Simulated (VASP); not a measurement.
LiCa4F8 (a cell with a defect), 13 atoms in the cell. The cell holds a defect, 13 atoms: a = 5.299 Å, b = 5.299 Å, c = 5.299 Å, α = 90.00°, β = 90.00°, γ = 90.00°. 

- Program: VASP 6.6.1
- Task: molecular dynamics
- Functional: PBE
- Potentials or basis: VASP PAW PBE potentials, release 64 (Ca_sv, F, Li_sv)
- Cutoff: 520 eV
- k mesh: 2 × 2 × 2
- Occupations: fermi-dirac, width 0.05 eV
- Spin: no spin polarisation
- Dipole correction: no
- Charge: 1
- Further INCAR settings: ALGO = Normal; EDIFF = 1e-05; ISYM = 0; IBRION = 0; POTIM = 6.0; NSW = 40; NELECT = 98.0

Potentials or basis: VASP PAW PBE potentials, release 64 (Ca_sv, F, Li_sv).

Launch:

```bash
$ cat potpaw_PBE.64/Ca_sv/POTCAR potpaw_PBE.64/F/POTCAR potpaw_PBE.64/Li_sv/POTCAR > POTCAR
$ mpirun -np 1 vasp_std > vasp.out
```

Hardware: 1 thread of Intel(R) Xeon(R) 6975P-C (Granite Rapids), on a shared host.

Task: How long does it take, and how much memory?

Result: Run time: 16 min on 1 thread of Intel(R) Xeon(R) 6975P-C (Granite Rapids), on a shared host, peak memory 0.33 GiB. Counts: scf iterations 344, k points 8, ion steps 40.
